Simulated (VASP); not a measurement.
# Re2C (P6_3/mmc) in VASP: a series of runs

Re2C is run at these levels: r2SCAN; tasks: single point.

Everything below comes from runs of VASP 6.6.1. Logs are shortened: lines on timing, memory, paths and dates and some standing lists are left out, and cuts for length are marked.

## Step 1: The cell of the first run

The structure is hexagonal, space group P6_3/mmc (No. 194). The conventional cell has a = 2.878 Å, b = 2.878 Å, c = 9.920 Å, α = 90.00°, β = 90.00°, γ = 120.00°. Within 2.9 Å of Re (site symmetry 3m) lie 3 C at 2.18 Å and 10 Re at 2.72 to 2.88 Å. C (site symmetry -6m2) has 6 Re at 2.18 Å and 6 C at 2.88 Å within 2.9 Å.

## Step 2: Single point, r2SCAN (11.86 Å³/atom)

POSCAR

```
Re2C
1.0
    2.8776810364      0.0000000000      0.0000000000
   -1.4388405182      2.4921448815      0.0000000000
    0.0000000000      0.0000000000      9.9204049521
Re C
4 2
Direct
    0.3333333333      0.6666666667      0.6083877485
    0.6666666667      0.3333333333      0.1083877485
    0.6666666667      0.3333333333      0.3916122515
    0.3333333333      0.6666666667      0.8916122515
    0.3333333333      0.6666666667      0.2500000000
    0.6666666667      0.3333333333      0.7500000000
```

INCAR.step1

```
SYSTEM = Re2C
  PREC = Accurate
  ENCUT = 770
  ISMEAR = 0
  SIGMA = 0.1
  LREAL = .FALSE.
  LASPH = .TRUE.
  NELM = 120
  NBANDS = 43
  GGA = PE
  ALGO = Normal
  EDIFF = 1E-5
  LWAVE = .TRUE.
  LCHARG = .FALSE.
  GGA_COMPAT = .FALSE.
```

INCAR.step2

```
SYSTEM = Re2C
  PREC = Accurate
  ENCUT = 770
  EDIFF = 1E-6
  ISMEAR = 0
  SIGMA = 0.1
  LREAL = .FALSE.
  LASPH = .TRUE.
  NELM = 120
  ALGO = Normal
  ISIF = 2
  LWAVE = .FALSE.
  LCHARG = .FALSE.
  METAGGA = R2SCAN
  LMIXTAU = .TRUE.
  NBANDS = 43
  ISTART = 1
  GGA_COMPAT = .FALSE.
```

KPOINTS

```
Automatic mesh
0
G
  12 12 4
  0 0 0
```

Potentials or basis: VASP PAW PBE potentials, release 64 (Re_sv_GW, C).

Command:

```
cat potpaw_PBE.64/Re_sv_GW/POTCAR potpaw_PBE.64/C/POTCAR > POTCAR
cp INCAR.step1 INCAR
mpirun -np 1 vasp_std > vasp.out
cp INCAR.step2 INCAR
mpirun -np 1 vasp_std > vasp.out
```

OUTCAR:

```text
SYSTEM = Re2C
   PREC = Accurate
   ENCUT = 770
   EDIFF = 1E-6
   ISMEAR = 0
   LREAL = .FALSE.
   LASPH = .TRUE.
   NELM = 120
   ISIF = 2
   METAGGA = R2SCAN
   ISTART = 1

 ion  position               nearest neighbor table
   1  0.333  0.667  0.608-   6 2.18   6 2.18   6 2.18   3 2.72   3 2.72   3 2.72   4 2.81
   2  0.667  0.333  0.108-   5 2.18   5 2.18   5 2.18   4 2.72   4 2.72   4 2.72   3 2.81
   3  0.667  0.333  0.392-   5 2.18   5 2.18   5 2.18   1 2.72   1 2.72   1 2.72   2 2.81
   4  0.333  0.667  0.892-   6 2.18   6 2.18   6 2.18   2 2.72   2 2.72   2 2.72   1 2.81
   5  0.333  0.667  0.250-   2 2.18   3 2.18   2 2.18   3 2.18   2 2.18   3 2.18
   6  0.667  0.333  0.750-   1 2.18   4 2.18   1 2.18   4 2.18   1 2.18   4 2.18

  LATTYP: Found a hexagonal cell.
 ALAT       =     2.8776810364
 C/A-ratio  =     3.4473608529

  Lattice vectors:

 A1 = (   2.8776810364,   0.0000000000,   0.0000000000)
 A2 = (  -1.4388405182,   2.4921448815,   0.0000000000)
 A3 = (   0.0000000000,   0.0000000000,   9.9204049521)

Analysis of symmetry for initial positions (statically):
=====================================================================
 Subroutine PRICEL returns:
 Original cell was already a primitive cell.

 Routine SETGRP: Setting up the symmetry group for a
 hexagonal supercell.

 Subroutine GETGRP returns: Found 24 space group operations
 (whereof 12 operations were pure point group operations)
 out of a pool of 24 trial point group operations.

The static configuration has the point symmetry D_3d.
 The point group associated with its full space group is D_6h.

Analysis of symmetry for dynamics (positions and initial velocities):
=====================================================================
 Subroutine PRICEL returns:
 Original cell was already a primitive cell.

 Routine SETGRP: Setting up the symmetry group for a
 hexagonal supercell.

 Subroutine GETGRP returns: Found 24 space group operations
 (whereof 12 operations were pure point group operations)
 out of a pool of 24 trial point group operations.

The dynamic configuration has the point symmetry D_3d.
 The point group associated with its full space group is D_6h.

 Subroutine INISYM returns: Found 24 space group operations
 (whereof 12 operations are pure point group operations),
 and found     1 'primitive' translations

----------------------------------------------------------------------------------------

                                     Primitive cell

  volume of cell :      71.1452

  direct lattice vectors                    reciprocal lattice vectors
[... 102 lines left out ...]
   ISYM   =      2    0-nonsym 1-usesym 2-fastsym
   POTIM  = 0.5000    time-step for ionic-motion
   TEBEG  =    0.0;   TEEND  =   0.0 temperature during run
   PSTRESS=    0.0 pullay stress
   NELECT =      68.0000    total number of electrons
   NUPDOWN=      -1.0000    fix difference up-down
   EMIN   =  10.00;   EMAX   =-10.00  energy-range for DOS
   EFERMI =   0.00;   METHOD = LEGACY
   ISMEAR =     0;   SIGMA  =   0.10  broadening in eV -4-tet -1-fermi 0-gaus
   EFERMI_NEDOS =   21; number of points for ismear=-14 and -15
   IALGO  =     38    algorithm
   IMIX   =      4    mixing-type and parameters
     AMIX     =   0.40;   BMIX     =  1.00
     AMIX_MAG =   1.60;   BMIX_MAG =  1.00
  volume/ion in A,a.u.               =      11.86        80.02
  Fermi-wavevector in a.u.,A,eV,Ry     =   1.612610  3.047391 35.382101  2.600511
  Thomas-Fermi vector in A             =   2.707812
   LORBIT       =      0    0 simple, 1 ext, 2 COOP (PROOUT), +10 PAW based schemes
   METAGGA = R2SCAN    functional components
   LHFCALC =     F    Hartree Fock is set to
   AEXX    =    0.0000 exact exchange contribution
   IVDW    =     0    specifies the selected vdW correction
   LEPSILON=     F    determine dielectric tensor
   LRPA    =     F    only Hartree local field effects (RPA)
 non-spin polarized calculation
 Gauss-broadening in eV      SIGMA  =   0.10
  energy-cutoff  :      770.00
  volume of cell :       71.15
 maximum number of plane-waves:      3501
 NGX is ok and might be reduce to    28
   NGX = 13   NGY = 13   NGZ = 45

 number of electron      67.9999996 magnetization

 Free energy of the ion-electron system (eV)
  ---------------------------------------------------
  ext. energy  EPLUGINS =         0.00000000
  ---------------------------------------------------
  free energy    TOTEN  =      -236.79005482 eV

  energy without entropy =     -236.78673863  energy(sigma->0) =     -236.78839673

 E-fermi :  12.6016     XC(G=0): -15.2778

 val. band max:       12.5993648838   @ k =   0.2500   0.2500   0.2500
 cond. band min:      12.6305797724   @ k =   0.3333   0.0000   0.0000
 fundamental gap:      0.0312148886
 Fermi energy:        12.6016207556

 k-point     1 :       0.0000    0.0000    0.0000
  band No.  band energies     occupation
      1     -70.0175      2.00000
      2     -70.0002      2.00000
      3     -69.9431      2.00000
      4     -69.9257      2.00000
      5     -31.6580      2.00000
      6     -31.3468      2.00000
[... 1093 lines left out ...]
     42      17.2221      0.00000
     43      18.0628      0.00000

 [... further k-points ...]

------------------------ aborting loop because EDIFF is reached ----------------------------------------

  FORCE on cell =-STRESS in cart. coord.  units (eV):
  Direction    XX          YY          ZZ          XY          YZ          ZX
  --------------------------------------------------------------------------------------
  -------------------------------------------------------------------------------------
  Total       -5.3728260     -5.3728260     -5.3706094      0.0000000      0.0000000      0.0000000
  in kB     -120.9951660   -120.9951660   -120.9452472      0.0000000      0.0000000      0.0000000
  external PRESSURE =    -120.9785264 kB  Pullay stress =       0.0000000 kB

 VOLUME and BASIS-vectors are now :
 -----------------------------------------------------------------------------
  energy-cutoff  :      770.00
  volume of cell :       71.15
      direct lattice vectors                 reciprocal lattice vectors
     2.877681036  0.000000000  0.000000000     0.347502029  0.200630390  0.000000000
    -1.438840518  2.492144881  0.000000000     0.000000000  0.401260780  0.000000000
     0.000000000  0.000000000  9.920404952     0.000000000  0.000000000  0.100802337

 POSITION                                       TOTAL-FORCE (eV/Angst)
 -----------------------------------------------------------------------------------
     -0.00000      1.66143      6.03545        -0.000000     -0.000000     -0.014898
      1.43884      0.83071      1.07525        -0.000000     -0.000000     -0.014898
      1.43884      0.83071      3.88495        -0.000000     -0.000000      0.014898
     -0.00000      1.66143      8.84515         0.000000      0.000000      0.014898
     -0.00000      1.66143      2.48010         0.000000     -0.000000     -0.000000
      1.43884      0.83071      7.44030         0.000000     -0.000000     -0.000000
 -----------------------------------------------------------------------------------
    total drift:                               -0.000000      0.000000     -0.000000

  FREE ENERGIE OF THE ION-ELECTRON SYSTEM (eV)
  ---------------------------------------------------
  free  energy   TOTEN  =      -236.7900548186 eV

  energy  without entropy=     -236.7867386333  energy(sigma->0) =     -236.78839673
```

Wall time 14 min (1 thread of Intel Xeon 6975P-C (Granite Rapids), shared host); peak memory 0.44 GiB.

What came out:

```yaml
Free_energy: -236.7901 eV
Pressure: -12.1 GPa
Largest_force: 0.015 eV/Å
Band_gap_on_the_k_mesh: zero (bands 34 and 35 overlap by 3.14 eV)
```

Forces in eV/Å, atoms in the order of the input:
```
Re   0.000  0.000 -0.015
Re   0.000  0.000 -0.015
Re   0.000  0.000  0.015
Re   0.000  0.000  0.015
C    0.000  0.000  0.000
C    0.000  0.000  0.000
```

Caveat: the cell stands under tension; the PAW data sets were made with another functional, which shifts forces and pressure a little; spin-orbit coupling is left out, which moves the levels of the heavy elements.

## Step 3: Single point, r2SCAN (10.82 Å³/atom)

This run uses another cell than the first one, of 10.82 Å³/atom.

POSCAR

```
Re2C
1.0
    2.7833973342      0.0000000000      0.0000000000
   -1.3916986671      2.4104928003      0.0000000000
    0.0000000000      0.0000000000      9.6773160572
Re C
4 2
Direct
    0.3333333333      0.6666666667      0.6080421779
    0.6666666667      0.3333333333      0.1080421779
    0.6666666667      0.3333333333      0.3919578221
    0.3333333333      0.6666666667      0.8919578221
    0.3333333333      0.6666666667      0.2500000000
    0.6666666667      0.3333333333      0.7500000000
```

INCAR.step1

```
SYSTEM = Re2C
PREC = Accurate ; ENCUT = 770
ISMEAR = 0 ; SIGMA = 0.1
LREAL = .FALSE. ; LASPH = .TRUE.
NELM = 120 ; NBANDS = 43
GGA = PE ; ALGO = Normal
EDIFF = 1E-5 ; LWAVE = .TRUE.
LCHARG = .FALSE. ; GGA_COMPAT = .FALSE.
```

INCAR.step2

```
SYSTEM = Re2C
PREC = Accurate ; ENCUT = 770
EDIFF = 1E-6 ; ISMEAR = 0
SIGMA = 0.1 ; LREAL = .FALSE.
LASPH = .TRUE. ; NELM = 120
ALGO = Normal ; ISIF = 2
LWAVE = .FALSE. ; LCHARG = .FALSE.
METAGGA = R2SCAN ; LMIXTAU = .TRUE.
NBANDS = 43 ; ISTART = 1
GGA_COMPAT = .FALSE.
```

KPOINTS is that of step 2.

Potentials or basis: VASP PAW PBE potentials, release 64 (Re_sv_GW, C).

Command:

```
cat potpaw_PBE.64/Re_sv_GW/POTCAR potpaw_PBE.64/C/POTCAR > POTCAR
cp INCAR.step1 INCAR
mpirun -np 1 vasp_std > vasp.out
cp INCAR.step2 INCAR
mpirun -np 1 vasp_std > vasp.out
```

Run time: 11 min. Hardware: 1 thread of Intel Xeon 6975P-C (Granite Rapids), shared host; peak memory 0.43 GiB.

The run converged. Its results:

```
Free energy            : -236.5118 eV
Pressure               : 29.6 GPa
Largest force          : 0.030 eV/Å
Band gap on the k mesh : zero (bands 34 and 35 overlap by 3.66 eV)
```

Forces in eV/Å, atoms in the order of the input:
```
Re   0.000  0.000 -0.030
Re   0.000  0.000 -0.030
Re   0.000  0.000  0.030
Re   0.000  0.000  0.030
C    0.000  0.000  0.000
C    0.000  0.000  0.000
```

Levels at points of the mesh, in eV from the Fermi level:
```
           k point  band 31  band 32  band 33  band 34  band 35  band 36  band 37  band 38
(0.00, 0.00, 0.00)    -2.24    -2.15    -2.15    -2.05     0.23     0.45     0.45     0.67
(0.50, 0.00, 0.00)    -1.62    -1.09    -0.18     2.07     2.38     3.24     3.55     3.67
(0.00, 0.00, 0.50)    -2.39    -2.39    -1.21    -1.21    -1.21    -1.21     0.93     0.93
(0.50, 0.00, 0.50)    -0.76    -0.76    -0.18    -0.18     3.09     3.09     3.68     3.68
```

Caveat: the cell stands under pressure; the PAW data sets were made with another functional, which shifts forces and pressure a little; spin-orbit coupling is left out, which moves the levels of the heavy elements.

## Step 4: Single point, r2SCAN (10.13 Å³/atom)

This run uses another cell than the first one, of 10.13 Å³/atom.

POSCAR

```
Re2C
1.0
    2.7178546116      0.0000000000      0.0000000000
   -1.3589273058      2.3537311375      0.0000000000
    0.0000000000      0.0000000000      9.5018400567
Re C
4 2
Direct
    0.3333333333      0.6666666667      0.6078408508
    0.6666666667      0.3333333333      0.1078408508
    0.6666666667      0.3333333333      0.3921591492
    0.3333333333      0.6666666667      0.8921591492
    0.3333333333      0.6666666667      0.2500000000
    0.6666666667      0.3333333333      0.7500000000
```

INCAR.step1

```
  ALGO = Normal
  EDIFF = 1E-5
  ENCUT = 770
  GGA = PE
  GGA_COMPAT = False
  ISMEAR = 0
  LASPH = True
  LCHARG = False
  LREAL = False
  LWAVE = True
  NBANDS = 43
  NELM = 120
  PREC = Accurate
  SIGMA = 0.1
```

INCAR.step2

```
  ALGO = Normal
  EDIFF = 1E-6
  ENCUT = 770
  GGA_COMPAT = False
  ISIF = 2
  ISMEAR = 0
  ISTART = 1
  LASPH = True
  LCHARG = False
  LMIXTAU = True
  LREAL = False
  LWAVE = False
  METAGGA = R2SCAN
  NBANDS = 43
  NELM = 120
  PREC = Accurate
  SIGMA = 0.1
```

KPOINTS

```
k-points
0
Gamma
  12 12 4
```

Command:

```
cat potpaw_PBE.64/Re_sv_GW/POTCAR potpaw_PBE.64/C/POTCAR > POTCAR
cp INCAR.step1 INCAR
mpirun -np 1 vasp_std > vasp.out
cp INCAR.step2 INCAR
mpirun -np 1 vasp_std > vasp.out
```

It took 16 min on 1 thread of AMD EPYC 9R45 (Zen 5), shared host; peak memory 0.39 GiB.

The run converged. Its results:

```yaml
Free_energy: -235.2332 eV
Pressure: 71.3 GPa
Largest_force: 0.042 eV/Å
Band_gap_on_the_k_mesh: zero (bands 34 and 35 overlap by 4.07 eV)
```

Forces in eV/Å, atoms in the order of the input:
```
Re   0.000  0.000 -0.042
Re   0.000  0.000 -0.042
Re   0.000  0.000  0.042
Re   0.000  0.000  0.042
C    0.000  0.000  0.000
C    0.000  0.000  0.000
```

Levels at points of the mesh, in eV from the Fermi level:
| k point | band 30 | band 31 | band 32 | band 33 | band 34 | band 35 | band 36 | band 37 | band 38 | band 39 |
| --- | --- | --- | --- | --- | --- | --- | --- | --- | --- | --- |
| (0.00, 0.00, 0.00) | -2.39 | -2.39 | -2.35 | -2.35 | -2.12 | 0.09 | 0.51 | 0.51 | 0.75 | 0.75 |
| (0.50, 0.00, 0.00) | -1.77 | -1.77 | -1.05 | -0.13 | 2.32 | 2.62 | 3.64 | 3.95 | 3.98 | 4.28 |
| (0.00, 0.00, 0.50) | -2.61 | -2.61 | -2.61 | -1.30 | -1.30 | -1.30 | -1.30 | 0.83 | 0.83 | 2.41 |
| (0.50, 0.00, 0.50) | -2.93 | -0.74 | -0.74 | -0.19 | -0.19 | 3.47 | 3.47 | 4.11 | 4.11 | 4.73 |

Caveat: the cell stands under pressure; the PAW data sets were made with another functional, which shifts forces and pressure a little; spin-orbit coupling is left out, which moves the levels of the heavy elements.

## Step 5: The runs side by side

```tsv
cell	gap on the mesh (eV)	pressure (GPa)	largest force (eV/Å)
a = 2.878, b = 2.878, c = 9.920 Å, angles 90.0, 90.0, 120.0°, 6 atoms, atomic positions A	none	-12.1	0.01
a = 2.783, b = 2.783, c = 9.677 Å, angles 90.0, 90.0, 120.0°, 6 atoms, atomic positions B	none	29.6	0.03
a = 2.718, b = 2.718, c = 9.502 Å, angles 90.0, 90.0, 120.0°, 6 atoms, atomic positions C	none	71.3	0.04
```

Alike in all rows: task single point; level r2SCAN; potentials or basis VASP PAW PBE potentials, release 64 (Re_sv_GW, C); no spin polarisation; k mesh 12 × 12 × 4; cutoff (eV) 770; smearing gaussian 0.1 eV.

Caveats: the PAW data sets were made with another functional, which shifts forces and pressure a little; spin-orbit coupling is left out, which moves the levels of the heavy elements; the cell stands under pressure (at least some runs); the cell stands under tension (at least some runs).

Total energies depend on the potentials used, so only differences within one code and one set of settings carry meaning.

The gap in the log of VASP goes by the Fermi energy; the results here count the filled bands.